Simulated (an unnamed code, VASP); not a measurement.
## K2MgAl18Si28O85 (glassy 72SiO2-23Al2O3-3MgO-3K2O (mol %)): VASP beside the unnamed code

Wanted: the spread between two codes on one cell, functional and k mesh. Of the first pair: The structure shown is the start of the unnamed-code relaxation below; VASP solves that cell, so the two are compared at the walk's first step.

Calculated with the unnamed code; plane waves, with VASP 6.6.1 beside it; PBE.

## 1. The starting structure

The cell holds 134 atoms: 28 Si, 18 Al, 1 Mg, 2 K and 85 O. Cell: a = 11.990 Å, b = 11.944 Å, c = 12.218 Å, α = 91.0°, β = 88.6°, γ = 90.7°. As first built, before any earlier steps moved the atoms or strained the cell (in the runner's words): 134 atoms (28 Si, 18 Al, 1 Mg, 2 K, 85 O) placed at random at 2.47 g/cm^3, melted at 4000 K for 10 ps at fixed volume with the Morse and Coulomb pair potential with partial charges (Pedone, Malavasi, Menziani, Cormack and Segre, J. Phys. Chem. B 110, 11780 (2006)). Quenched from 4000 K to 300 K at 25 K/ps and fixed volume, held 10 ps at zero pressure, then minimised at fixed cell.

## 2. The unnamed code: relaxation, PBE

The unnamed code runs on its default PAW (the set named soft_2) files.

The two programs are compared at the cell with which this relaxation starts, whose forces are those of its first step.

input.yaml

```yaml
crystal:
  lattice:
    - [11.98886, -0.0773, 0.15039]
    - [-0.07653, 11.9431, -0.10246]
    - [0.14889, -0.10246, 12.2164]
  atoms:
    - { symbol: Si, position: [0.46819, 0.37374, 0.74919] }
    - { symbol: Si, position: [0.90254, 0.34758, 0.66714] }
    - { symbol: Si, position: [0.60888, 0.16118, 0.18486] }
    - { symbol: Si, position: [0.33532, 0.45315, 0.54008] }
    - { symbol: Si, position: [0.3524, 0.93837, 0.91593] }
    - { symbol: Si, position: [0.0365, 0.76826, 0.67013] }
    - { symbol: Si, position: [0.83843, 0.6195, 0.91984] }
    - { symbol: Si, position: [0.45027, 0.94364, 0.56867] }
    - { symbol: Si, position: [0.61203, 0.81245, 0.06778] }
    - { symbol: Si, position: [0.70501, 0.19494, 0.94698] }
    - { symbol: Si, position: [0.84716, 0.89927, 0.41145] }
    - { symbol: Si, position: [0.37714, 0.44111, 0.9744] }
    - { symbol: Si, position: [0.95332, 0.11232, 0.96108] }
    - { symbol: Si, position: [0.08556, 0.64351, 0.3013] }
    - { symbol: Si, position: [0.78749, 0.50616, 0.14139] }
    - { symbol: Si, position: [0.02285, 0.29655, 0.31183] }
    - { symbol: Si, position: [0.43859, 0.9637, 0.15807] }
    - { symbol: Si, position: [0.20153, 0.94038, 0.57963] }
    - { symbol: Si, position: [0.218, 0.75237, 0.01261] }
    - { symbol: Si, position: [0.27221, 0.27291, 0.35773] }
    - { symbol: Si, position: [0.46618, 0.60014, 0.36301] }
    - { symbol: Si, position: [0.93406, 0.97165, 0.78204] }
    - { symbol: Si, position: [0.07807, 0.55019, 0.90447] }
    - { symbol: Si, position: [0.62999, 0.30233, 0.39265] }
    - { symbol: Si, position: [0.03629, 0.91803, 0.10506] }
    - { symbol: Si, position: [0.56255, 0.17857, 0.6023] }
    - { symbol: Si, position: [0.59365, 0.77519, 0.69906] }
    - { symbol: Si, position: [0.70542, 0.41983, 0.80655] }
    - { symbol: Al, position: [0.71071, 0.5607, 0.37737] }
    - { symbol: Al, position: [0.20822, 0.42876, 0.17499] }
[... 98 atom lines left out ...]
    - { symbol: O, position: [0.63992, 0.4357, 0.39622] }
    - { symbol: O, position: [0.13101, 0.47099, 0.80254] }
    - { symbol: O, position: [0.493, 0.71852, 0.76727] }
    - { symbol: O, position: [0.65308, 0.10641, 0.8631] }
    - { symbol: O, position: [0.16487, 0.04754, 0.65394] }
    - { symbol: O, position: [0.67461, 0.68395, 0.6422] }
kpoints:
  mp_grid: { grid: [1, 1, 1] }
hamiltonian:
  xc: pbe
scf:
  occupations: { method: gaussian, width: 0.025 }
output:
  forces: true
  eigenvalues: true
  stress: true
relax:
  f_tol: 0.05
  max_steps: 70
```

Started as:

```bash
> dft run input.yaml --threads 4 --pin off --max-ram 8192MiB --backend cpu --events-out ev --progress --plain --runs-dir out
```

Numbers of over 12 decimals in the logs are rounded to 6 here.

The program printed:

```text
Warning: output.stress: scf.convergence.dr2_threshold = 1e-7 eV (the SCF's general default) is looser than the 1.08e-8 eV advised for a printed stress (1e-10 eV for each atom of the cell: 134, of which 108 are counted). What an SCF threshold leaves in a stress goes as its square root, and in the free energy as the threshold itself, and one threshold admits the most on a small cell: [figures from the program's tests c [...]
Engine: dft, x86_64-unknown-linux-gnu
Pseudopotentials: kind: paw
Pseudopotential: Si, paw, valence charge 4, recommended cutoff 420 eV (normal), Si.paw
Pseudopotential: Al, paw, valence charge 3, recommended cutoff 420 eV (normal), Al.paw
Pseudopotential: Mg, paw, valence charge 10, recommended cutoff 420 eV (normal), Mg.paw
Pseudopotential: K, paw, valence charge 9, recommended cutoff 420 eV (normal), K.paw
Pseudopotential: O, paw, valence charge 6, recommended cutoff 420 eV (normal), O.paw
Functional definition: PBE
  parameter kappa = 0.804
  parameter beta = 0.066725
  exchange = pbe_x(kappa = kappa, mu = beta*pi^2/3)
  correlation = pbe_c(beta = beta)
Crystal: 134 atoms, lattice volume = 1748.732 Å³
Basis set: ecut = 420 eV, 34141 PW (Γ), exchange–correlation on 162×160×180 points (8 copies of the dense FFT grid, shifted against one another)
Bands: 486, of which v1, the nominal top of the filled ones, is band 352 counted from 1 (351 counted from 0)
Symmetry: 1 space group operations
Space group: P1 (ITA 1), of the structure as read, at distance tolerance 1.2e-4 Å
k-points: 1
Non-local potential: Si, projectors of the file, l = 0: 2, l = 1: 2, l = 2: 2
Non-local potential: Al, projectors of the file, l = 0: 2, l = 1: 2, l = 2: 1
Non-local potential: Mg, projectors of the file, l = 0: 3, l = 1: 2, l = 2: 1
Non-local potential: K, projectors of the file, l = 0: 3, l = 1: 2, l = 2: 2
Non-local potential: O, projectors of the file, l = 0: 2, l = 1: 2, l = 2: 1
PAW form: soft (Blöchl's): semilocal exchange-correlation on the pseudo side does not see the compensation charge
PAW one-centre angular grid: Si, 110 points (default); XC on 64 Gauss nodes
PAW one-centre angular grid: Al, 110 points (default); XC on 64 Gauss nodes
PAW one-centre angular grid: Mg, 110 points (default); XC on 64 Gauss nodes
PAW one-centre angular grid: K, 110 points (default); XC on 64 Gauss nodes
PAW one-centre angular grid: O, 110 points (default); XC on 64 Gauss nodes
Initial density: superposition of atomic densities (neutral atoms: chi_scale 0, normalization atom), corrected by the library's trained network
Initial wavefunctions: pseudopotential atomic-orbital guess
Functional: x = pbe(κ = 0.804, μ = 0.219515), c = pbe(β = 0.066725)
SCF iter   1: F=—  HF=-80867.357266 eV  |F-HF|=—  |Δ(HF+E_count)|=         —  Δρ=1.83e-3  dr2=7.16e-2  ethr=1.77e-3  ⟨swp⟩=6.0  Hψ=2171  notcnv=0  defer=75
preconditioner: auto → Resta (q_TF=auto, 2.344 Å⁻¹)  ε∞=3.1  [insulator: Δε(μ)=4.254 eV  Ē_g=16.040 eV  σ=0.025 eV  W_gap=1.00  n_scr=384 (ndim 8)  ℏωp=23.4 eV  f_vac=0.126  D(μ)=0.00/eV (n_scr^D=0)  ε∞_Penn≈3.1]
SCF iter   2: F=—  HF=-80867.383064 eV  |F-HF|=—  |Δ(HF+E_count)|=   2.58e-2  Δρ=1.01e-3  dr2=2.01e-2  ethr=1.02e-5  ⟨swp⟩=2.0  Hψ=917  notcnv=0  defer=127
SCF iter   3: F=—  HF=-80867.389819 eV  |F-HF|=—  |Δ(HF+E_count)|=   6.75e-3  Δρ=4.99e-4  dr2=5.35e-3  ethr=2.85e-6  ⟨swp⟩=2.0  Hψ=632  notcnv=0  defer=127
SCF iter   4: F=—  HF=-80867.389419 eV  |F-HF|=—  |Δ(HF+E_count)|=   3.99e-4  Δρ=1.31e-4  dr2=4.53e-4  ethr=7.59e-7  ⟨swp⟩=2.0  Hψ=622  notcnv=0  defer=127
SCF iter   5: F=—  HF=-80867.389427 eV  |F-HF|=—  |Δ(HF+E_count)|=   8.02e-6  Δρ=5.99e-5  dr2=7.10e-5  ethr=6.43e-8  ⟨swp⟩=2.0  Hψ=837  notcnv=0  defer=127
SCF iter   6: F=-80867.389432 eV  HF=-80867.389447 eV  |F-HF|=1.47e-5  |Δ(HF+E_count)|=   1.98e-5  Δρ=4.15e-5  dr2=2.37e-5  ethr=8.88e-9  ⟨swp⟩=18.0  Hψ=2772  notcnv=0
SCF 1 converged in 6 iterations: F = -80867.389432 eV  dr2 = 2.37e-5
[...]
- { symbol: Si, position: [0.704455, 0.420193, 0.806593] }
    - { symbol: Al, position: [0.711715, 0.559970, 0.377154] }
    - { symbol: Al, position: [0.209436, 0.429281, 0.175700] }
    - { symbol: Al, position: [0.949021, 0.508298, 0.466970] }
    - { symbol: Al, position: [0.080736, 0.327137, 0.862210] }
    - { symbol: Al, position: [0.535481, 0.419083, 0.174732] }
    - { symbol: Al, position: [0.795680, 0.703225, 0.567599] }
    - { symbol: Al, position: [0.823741, 0.110929, 0.581950] }
    - { symbol: Al, position: [0.337793, 0.00946212, 0.373598] }
    - { symbol: Al, position: [0.109328, 0.525799, 0.667926] }
    - { symbol: Al, position: [0.851817, 0.745706, 0.198252] }
    - { symbol: Al, position: [0.304489, 0.768491, 0.254873] }
    - { symbol: Al, position: [0.810107, 0.859026, 0.988602] }
    - { symbol: Al, position: [0.444553, 0.692699, 0.896955] }
    - { symbol: Al, position: [0.167595, 0.093179, 0.792425] }
    - { symbol: Al, position: [0.814307, 0.141189, 0.327455] }
    - { symbol: Al, position: [0.984459, 0.348693, 0.077038] }
    - { symbol: Al, position: [0.097027, 0.887985, 0.357317] }
    - { symbol: Al, position: [0.613523, 0.967280, 0.858816] }
    - { symbol: Mg, position: [0.594786, 0.812350, 0.432516] }
    - { symbol: K, position: [0.139112, 0.253629, 0.589346] }
    - { symbol: K, position: [0.310446, 0.196867, 0.026172] }
    - { symbol: O, position: [0.389261, 0.359488, 0.861078] }
    - { symbol: O, position: [0.976122, 0.883078, 0.434697] }
    - { symbol: O, position: [0.810401, 0.856246, 0.292291] }
    - { symbol: O, position: [0.167931, 0.555702, 0.237413] }
    - { symbol: O, position: [0.863614, 0.394984, 0.139535] }
    - { symbol: O, position: [0.595554, 0.652519, 0.391921] }
    - { symbol: O, position: [0.014459, 0.041436, 0.054142] }
    - { symbol: O, position: [0.172122, 0.759963, 0.326760] }
    - { symbol: O, position: [0.013273, 0.862708, 0.769336] }
    - { symbol: O, position: [0.078858, 0.941805, 0.228114] }
    - { symbol: O, position: [0.183224, 0.235115, 0.813184] }
    - { symbol: O, position: [0.021125, 0.237792, 0.980437] }
    - { symbol: O, position: [0.904557, 0.237424, 0.586211] }
    - { symbol: O, position: [0.044612, 0.439790, 0.978599] }
    - { symbol: O, position: [0.661450, 0.469979, 0.126355] }
    - { symbol: O, position: [0.047886, 0.605306, 0.423387] }
    - { symbol: O, position: [0.298027, 0.339641, 0.245390] }
    - { symbol: O, position: [0.788561, 0.592252, 0.252390] }
    - { symbol: O, position: [0.480002, 0.067250, 0.612477] }
    - { symbol: O, position: [0.323275, 0.337594, 0.465861] }
    - { symbol: O, position: [0.545414, 0.245164, 0.484926] }
    - { symbol: O, position: [0.663931, 0.914989, 0.989454] }
    - { symbol: O, position: [0.829259, 0.161283, 0.986615] }
    - { symbol: O, position: [0.963120, 0.602502, 0.866665] }
[...]
- { symbol: O, position: [0.404551, 0.549345, 0.471720] }
    - { symbol: O, position: [0.206553, 0.964292, 0.441155] }
    - { symbol: O, position: [0.639216, 0.435601, 0.396137] }
    - { symbol: O, position: [0.132800, 0.470982, 0.802816] }
    - { symbol: O, position: [0.491113, 0.718715, 0.766003] }
    - { symbol: O, position: [0.653025, 0.106441, 0.862596] }
    - { symbol: O, position: [0.164478, 0.048554, 0.652701] }
    - { symbol: O, position: [0.674404, 0.681701, 0.643171] }
```

The job ended after 83 s (4 threads of Intel Xeon Platinum 8375C at 2.90GHz (Ice Lake), shared host; peak memory 2.7 GiB).

## 3. VASP: single point, PBE, start cell, pair 1

The same cell, functional, mesh and smearing now go to VASP, with its own data sets.

Lines of VASP's logs that name or quote its potential files are left out.

INCAR

```
SYSTEM = K2MgAl18Si28O85
PREC = Accurate
ENCUT = 520
EDIFF = 1E-06
NELM = 120
ISMEAR = 0
SIGMA = 0.025
LREAL = Auto
ALGO = Normal
GGA = PE
NBANDS = 441
LORBIT = 11
LWAVE = .FALSE.
LCHARG = .FALSE.
ISIF = 2
LASPH = .TRUE.
GGA_COMPAT = .FALSE.
EFERMI = MIDGAP
```

POSCAR

```
K2MgAl18Si28O85
1.0
   11.9888600000     -0.0773000000      0.1503900000
   -0.0765300000     11.9431000000     -0.1024600000
    0.1488900000     -0.1024600000     12.2164000000
Si Al Mg K O
28 18 1 2 85
Direct
    0.4681892973      0.3737432372      0.7491882014
    0.9025436697      0.3475832948      0.6671425168
    0.6088828432      0.1611815673      0.1848617246
    0.3353169278      0.4531533966      0.5400774192
    0.3523972353      0.9383733150      0.9159284822
    0.0365021980      0.7682580503      0.6701259090
    0.8384329129      0.6195006388      0.9198439892
    0.4502719840      0.9436387278      0.5686674323
    0.6120336100      0.8124485857      0.0677777207
    0.7050064484      0.1949430421      0.9469768462
    0.8471581278      0.8992675658      0.4114497597
    0.3771400551      0.4411074259      0.9744014418
    0.9533183913      0.1123212381      0.9610800957
    0.0855617270      0.6435083710      0.3012971284
    0.7874881915      0.5061633306      0.1413862632
    0.0228517512      0.2965491880      0.3118306338
    0.4385918854      0.9637028323      0.1580728495
    0.2015259871      0.9403811779      0.5796260733
    0.2180025474      0.7523710954      0.0126062129
    0.2722130373      0.2729102726      0.3577260296
    0.4661811105      0.6001398175      0.3630104899
    0.9340606974      0.9716514512      0.7820374267
    0.0780674840      0.5501926902      0.9044671240
    0.6299911692      0.3023276137      0.3926469431
    0.0362932052      0.9180338706      0.1050639808
    0.5625464091      0.1785714042      0.6022965089
    0.5936463611      0.7751935547      0.6990560112
    0.7054167326      0.4198296714      0.8065492392
    0.7107117984      0.5607005751      0.3773669357
    0.2082232287      0.4287601096      0.1749873997
[... 98 atom lines left out ...]
    0.6399232597      0.4356961717      0.3962217487
    0.1310094920      0.4709878780      0.8025404293
    0.4930034470      0.7185172731      0.7672699397
    0.6530759508      0.1064058823      0.8631009344
    0.1648674793      0.0475376420      0.6539386633
    0.6746117570      0.6839469555      0.6421959287
```

KPOINTS

```
Automatic mesh
0
Gamma
1 1 1
0 0 0
```

The projector-augmented-wave data sets are Si, Al, Mg, K_sv and O (PBE family, release 64).

Started as:

```bash
> export OMP_NUM_THREADS=4
> mpirun -np 1 vasp_gam
```

The program printed:

```text
[banner, memory and clock lines left out]
running    1 mpi-ranks, on    1 nodes
[...]
Offloading initialized ...    1 GPUs detected
[...]
LDA part: xc-table for (Slater+PW92), standard interpolation
 POSCAR, INCAR and KPOINTS ok, starting setup
[...]
entering main loop
       N       E                     dE             d eps       ncg     rms          rms(c)
DAV:   1     0.637956773582E+04    0.63796E+04   -0.41034E+05   898   0.155E+03
DAV:   2    -0.573479425767E+03   -0.69530E+04   -0.67374E+04  1083   0.379E+02
DAV:   3    -0.114604151819E+04   -0.57256E+03   -0.56857E+03  1052   0.117E+02
DAV:   4    -0.116010901300E+04   -0.14067E+02   -0.14005E+02  1068   0.196E+01
[...]
DAV:  18    -0.101490466693E+04    0.74877E-05   -0.11922E-04  1052   0.261E-02    0.122E-02
DAV:  19    -0.101490466749E+04   -0.56401E-06   -0.20248E-05  1036   0.954E-03    0.774E-03
DAV:  20    -0.101490466735E+04    0.14287E-06   -0.67454E-06  1044   0.707E-03
   1 F= -.10149047E+04 E0= -.10149047E+04  d E =0.000000E+00
```

From OUTCAR (step 3):

```text
  Total       37.9737366     11.1191802     10.3242517     -1.5044396     -0.4813939      0.0593171
  in kB       34.7913061     10.1873252      9.4590165     -1.3783584     -0.4410501      0.0543460
  external PRESSURE =      18.1458826 kB  Pullay stress =       0.0000000 kB

  FREE ENERGIE OF THE ION-ELECTRON SYSTEM (eV)
  ---------------------------------------------------
  free  energy   TOTEN  =     -1014.9046673472 eV

  energy  without entropy=    -1014.9046673472  energy(sigma->0) =    -1014.90466735

[... 3 further parts left out ...]
[key lines of the parts left out:]
E-fermi :   3.8791
```

The run ends at a pressure of 1.81 GPa, with forces up to 0.51 eV/Å.

## 4. Side by side

Known differences besides the potentials themselves: the data sets hold 704 valence electrons in the unnamed code (on its default PAW (the set named soft_2) files) and 696 in VASP; the cutoff is 420 eV in the unnamed code and 520 eV in VASP (PREC = Accurate, projectors in real space). Total energies have different zeros and are not compared.

Forces on 10 of the 134 atoms, those with the largest forces and the largest differences (eV/Å; atoms numbered as in POSCAR):

| atom | unnamed code x, y, z | VASP x, y, z |
| --- | --- | --- |
| Si3 | -0.112, 0.257, -0.124 | -0.186, 0.277, -0.144 |
| Si5 | -0.174, -0.185, 0.290 | -0.214, -0.198, 0.310 |
| Si11 | -0.380, 0.154, -0.111 | -0.407, 0.194, -0.066 |
| Si15 | 0.360, 0.240, 0.088 | 0.377, 0.259, 0.096 |
| Si24 | -0.336, 0.233, -0.097 | -0.404, 0.251, -0.107 |
| Si26 | -0.377, 0.218, -0.079 | -0.428, 0.212, -0.049 |
| O51 | 0.313, -0.079, 0.211 | 0.358, -0.081, 0.215 |
| O74 | 0.236, -0.172, 0.065 | 0.296, -0.191, 0.110 |
| O77 | 0.423, -0.160, 0.045 | 0.471, -0.196, 0.041 |
| O121 | 0.145, 0.020, -0.191 | 0.227, 0.024, -0.205 |

The forces differ by 24 meV/Å r.m.s., which is 18.5 % of the r.m.s. force of 0.132 eV/Å (both taken over all components).

[end of part 1 of 2]

[Lines on the potential files, build, host, timing and source positions are cut from VASP's logs without a mark.]

[Logs are printed without paths, hosts, clocks, repeated set-up lines and the standing remarks that a program may print on its own settings, such as how far it seeks lower states.]

[Hosts, paths, dates, database ids (printed as entryN), source tags and the programs' standing remarks are cut or masked in the printed files.]

[VASP runs that did not converge can be left out without a line of their own.]
